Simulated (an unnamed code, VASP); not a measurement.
# Cross-check of Ba18PF35 (P_F) between VASP and the unnamed code

Aim: how closely do two programs agree when they are given the same cell, functional and k mesh? The structure shown is the end of the VASP relaxation below.

Main program and level: unnamed code; plane waves, with VASP 6.6.1 beside it; single point at PBEsol.

## 1. Set-up

The cell holds 54 atoms: 18 Ba, 35 F and 1 P. Cell: a = 8.738 Å, b = 13.107 Å, c = 13.107 Å, α = 60.0°, β = 60.0°, γ = 60.0°. It derives from BaF2 (BaF2 (Fm-3m)). Nearest the centre at fractional (0.625, 0.417, 0.417): P54 at 0.00 Å, Ba14 at 2.79 Å, Ba17 at 2.79 Å, Ba5 at 2.79 Å, Ba15 at 2.79 Å, F38 at 3.34 Å, F44 at 3.35 Å, F26 at 3.35 Å. The cell carries charge −2.

## 2. VASP: relaxation, PBEsol

This run makes the geometry at which the two programs are then compared.

Lines of VASP's logs that name or quote its potential files are left out.

File INCAR:

```
SYSTEM = Ba18PF35
PREC = Normal
ENCUT = 400
EDIFF = 1E-05
NELM = 120
ISMEAR = 0
SIGMA = 0.05
LREAL = Auto
ALGO = Fast
GGA = PS
NELECT = 432
LORBIT = 11
LWAVE = True
LCHARG = .FALSE.
NCORE = 4
IBRION = 2
NSW = 50
ISIF = 2
EDIFFG = -0.03
POTIM = 0.4
MAXMIX = 40
ISYM = 0
```

File POSCAR:

```
Ba18PF35
1.0
    0.0000000000      6.1787010624      6.1787010624
    9.2680515936      0.0000000000      9.2680515936
    9.2680515936      9.2680515936      0.0000000000
Ba F P
18 35 1
Direct
    0.0000000000      0.0000000000      0.0000000000
    0.0000000000      0.0000000000      0.3333333300
    0.0000000000      0.0000000000      0.6666666700
    0.0000000000      0.3333333300      0.0000000000
    0.0070156100      0.3255499600      0.3319621500
    0.0000000000      0.3333333300      0.6666666700
    0.0000000000      0.6666666700      0.0000000000
    0.0000000000      0.6666666700      0.3333333300
    0.0000000000      0.6666666700      0.6666666700
    0.5000000000      0.0000000000      0.0000000000
    0.5000000000      0.0000000000      0.3333333300
    0.5000000000      0.0000000000      0.6666666700
    0.5000000000      0.3333333300      0.0000000000
    0.4965779500      0.3313999900      0.3390684400
    0.5027866100      0.3371723500      0.6653120000
    0.5000000000      0.6666666700      0.0000000000
    0.4952652600      0.6655018300      0.3326988800
    0.5000000000      0.6666666700      0.6666666700
    0.1250000000      0.0833333300      0.0833333300
    0.3750000000      0.2500000000      0.2500000000
    0.1250000000      0.0833333300      0.4166666700
    0.3765396300      0.2482014000      0.5838669400
    0.1250000000      0.0833333300      0.7500000000
    0.3750000000      0.2500000000      0.9166666700
    0.1250000000      0.4166666700      0.0833333300
    0.3754400700      0.5852090300      0.2500028500
    0.1250000000      0.4166666700      0.4166666700
    0.3735300000      0.5843979000      0.5808290900
    0.1250000000      0.4166666700      0.7500000000
    0.3750000000      0.5833333300      0.9166666700
    0.1250000000      0.7500000000      0.0833333300
    0.3750000000      0.9166666700      0.2500000000
    0.1250000000      0.7500000000      0.4166666700
    0.3750000000      0.9166666700      0.5833333300
    0.1250000000      0.7500000000      0.7500000000
    0.3750000000      0.9166666700      0.9166666700
    0.6250000000      0.0833333300      0.0833333300
    0.8767234000      0.2441239200      0.2532858900
    0.6250000000      0.0833333300      0.4166666700
    0.8797947800      0.2492540200      0.5840650300
    0.6250000000      0.0833333300      0.7500000000
    0.8750000000      0.2500000000      0.9166666700
    0.6250000000      0.4166666700      0.0833333300
    0.8722380300      0.5777976100      0.2535657000
    0.8750000000      0.5833333300      0.5833333300
    0.6250000000      0.4166666700      0.7500000000
    0.8750000000      0.5833333300      0.9166666700
    0.6250000000      0.7500000000      0.0833333300
    0.8750000000      0.9166666700      0.2500000000
    0.6250000000      0.7500000000      0.4166666700
    0.8750000000      0.9166666700      0.5833333300
    0.6250000000      0.7500000000      0.7500000000
    0.8750000000      0.9166666700      0.9166666700
    0.6255357300      0.4164496600      0.4137161800
```

File KPOINTS:

```
Automatic mesh
0
Gamma
2 1 1
0 0 0
```

The projector-augmented-wave data sets are Ba_sv, F and P (PBE family, release 64).

Started as:

```bash
$ mpirun -np 4 vasp_std
```

Numbers of over 12 decimals in the logs are rounded to 6 here.

What it wrote:

```text
[banner, memory and clock lines left out]
running    4 mpi-ranks, on    1 nodes
[...]
|                                                                             |
|               ----> ADVICE to this user running VASP <----                  |
|                                                                             |
|     You enforced a specific xc type in the INCAR file but a different       |
|     [... a line on the potential file left out ...]
|     I HOPE YOU KNOW WHAT YOU ARE DOING!                                     |
|                                                                             |

 LDA part: xc-table for (Slater+PW92), standard interpolation
 POSCAR, INCAR and KPOINTS ok, starting setup
[...]
entering main loop
       N       E                     dE             d eps       ncg     rms          rms(c)
DAV:   1     0.317626385115E+04    0.31763E+04   -0.19621E+05  1036   0.127E+03
DAV:   2    -0.481396074348E+02   -0.32244E+04   -0.31279E+04  1250   0.326E+02
[...]
RMM:  18    -0.306425605598E+03   -0.41228E-04   -0.40405E-04  1362   0.229E-02    0.914E-03
RMM:  19    -0.306425627640E+03   -0.22041E-04   -0.23762E-04  1303   0.158E-02    0.724E-03
RMM:  20    -0.306425636428E+03   -0.87879E-05   -0.96460E-05  1234   0.115E-02
   1 F= -.30642564E+03 E0= -.30642564E+03  d E =-.306426E+03
[... from here on, the cycles between the ionic steps are left out ...]
   2 F= -.30716930E+03 E0= -.30716930E+03  d E =-.743659E+00
   5 F= -.30795750E+03 E0= -.30795750E+03  d E =-.343827E+00
   6 F= -.30804360E+03 E0= -.30804360E+03  d E =-.860922E-01
   7 F= -.30805479E+03 E0= -.30805479E+03  d E =-.972902E-01
   8 F= -.30807502E+03 E0= -.30807502E+03  d E =-.202254E-01
   9 F= -.30807917E+03 E0= -.30807917E+03  d E =-.243757E-01
  10 F= -.30808660E+03 E0= -.30808660E+03  d E =-.743081E-02
  11 F= -.30808802E+03 E0= -.30808802E+03  d E =-.885085E-02
  12 F= -.30809095E+03 E0= -.30809095E+03  d E =-.293217E-02
  13 F= -.30809112E+03 E0= -.30809112E+03  d E =-.309709E-02
  14 F= -.30809237E+03 E0= -.30809237E+03  d E =-.125269E-02
 trial-energy change:   -0.001253  1 .order   -0.001224   -0.002099   -0.000348
 step:   2.9991(harm=  2.9991)  dis= 0.00471  next Energy=  -308.092376 (dE=-0.126E-02)
 reached required accuracy - stopping structural energy minimisation
 writing wavefunctions
```

Hardware: 4 MPI ranks of AMD EPYC 9R45 (Zen 5), shared host.

Parts of OUTCAR (step 2):

```text
  Total      -15.7195449    -16.0759046    -16.0752925      0.3377980     -0.4533097      0.3688357
  in kB      -23.7271998    -24.2650917    -24.2641678      0.5098749     -0.6842291      0.5567234
  external PRESSURE =     -24.0854864 kB  Pullay stress =       0.0000000 kB

 POSITION                                       TOTAL-FORCE (eV/Angst)
 -----------------------------------------------------------------------------------
     18.52220      9.27269      9.27028        -0.008015      0.002886     -0.005798
      3.11061      9.26184      6.16980         0.003716      0.008496      0.002579
     15.45078     12.36018     15.44122        -0.007861     -0.001708      0.000444
      3.11540      6.17837      9.25477        -0.001312      0.001698      0.015394
      6.10096      3.15548      3.14548        -0.008314      0.010933      0.016206
      9.26876      6.17297      3.10449        -0.000890     -0.004893      0.003667
      6.18105      6.17557     12.35278        -0.005697     -0.001586      0.002873
      9.26386      3.10345      6.16212         0.007516      0.007607      0.003632
     12.34989      6.18143      6.17736         0.009336     -0.005484     -0.004325
      9.26760      3.08632     12.35363         0.010988      0.003674     -0.000885
     12.32716      6.19660     12.35238         0.006654     -0.010802     -0.002548
     15.44844      9.27725     12.35586        -0.012381     -0.001601      0.001515
     12.33055     12.35670      6.19536         0.002840     -0.005784     -0.018502
      6.11073      6.12100      6.11135         0.001454     -0.002853      0.001160
[...]
-----------------------------------------------------------------------------------
    total drift:                               -0.006269     -0.008310     -0.007658

  FREE ENERGIE OF THE ION-ELECTRON SYSTEM (eV)
  ---------------------------------------------------
  free  energy   TOTEN  =      -308.0923704524 eV

  energy  without entropy=     -308.0923704524  energy(sigma->0) =     -308.09237045

 reached required accuracy - stopping structural energy minimisation

[... 2 further parts left out ...]
[key lines of the parts left out:]
E-fermi :   3.0518
```

The cell is charged against a uniform background. The gap is read on the k-mesh alone, so it is an upper bound where the band edges lie off the mesh. Harder data sets than Ba_sv exist (the GW ones), and pressures, volumes and forces can shift noticeably with them. The PAW data sets were made with PBE, which is usual practice but a small mismatch for other functionals.

(Continued in part 2 of 2.)

[Lines on the potential files, build, host, timing and source positions are cut from VASP's logs without a mark.]

[Logs are printed without paths, hosts, clocks, repeated set-up lines and the standing remarks that a program may print on its own settings, such as how far it seeks lower states.]

[Hosts, paths, dates, database ids (printed as entryN), source tags and the programs' standing remarks are cut or masked in the printed files.]
